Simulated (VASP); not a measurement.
Input of a VASP 6.6.1 run:

INCAR

```
PREC = Accurate
ENCUT = 520
EDIFF = 1E-7
ISMEAR = -1
SIGMA = 0.05
LREAL = F
LASPH = T
NELM = 150
ALGO = Normal
ISIF = 2
LWAVE = F
LCHARG = T
ISPIN = 2
MAGMOM = 0 0 0 0 3 3 3
LORBIT = 11
LMAXMIX = 4
GGA = PE
LELF = T
LVHAR = T
NBANDS = 37
```

KPOINTS

```
Automatic mesh
0
Gamma
  8 8 5
```

The input POSCAR:

```
Fe3Se4
1.0
    6.3518417923     -1.7705000000      0.0000000000
    6.3518417923      1.7705000000      0.0000000000
   -2.8598744267      0.0000000000      5.5100256137
Se Fe
4 3
Direct
    0.1377000000      0.1377000000      0.4747000000
    0.8623000000      0.8623000000      0.5253000000
    0.6111000000      0.6111000000      0.9477000000
    0.3889000000      0.3889000000      0.0523000000
    0.5000000000      0.5000000000      0.5000000000
    0.7571000000      0.7571000000      0.8002000000
    0.2429000000      0.2429000000      0.1998000000
```

Potentials or basis: VASP PAW PBE potentials, release 64 (Se, Fe).

The run is started by

```sh
$ cat potpaw_PBE.64/Se/POTCAR potpaw_PBE.64/Fe/POTCAR > POTCAR
$ mpirun -np 1 vasp_std > vasp.out
```

Task: Estimate the net moment.

Result: 5.72 μB per cell.

Task: Predict the largest force.

Result: 0.376 eV/Å.

Task: Predict the pressure.

Result: -5.2 GPa.

Stress tensor (GPa, compression positive):
```
-4.82  0.00 -0.11
 0.00 -5.82  0.00
-0.11  0.00 -5.01
```

Caveat: only a ferromagnetic start was run, and an antiferromagnetic order may lie lower in energy.

Run time: the PBE single point behind this (7 atoms in its input) took 37 min on one MPI rank of Intel Xeon Platinum 8259CL (Skylake/Cascade Lake). The host was shared with other jobs, which can slow a run.
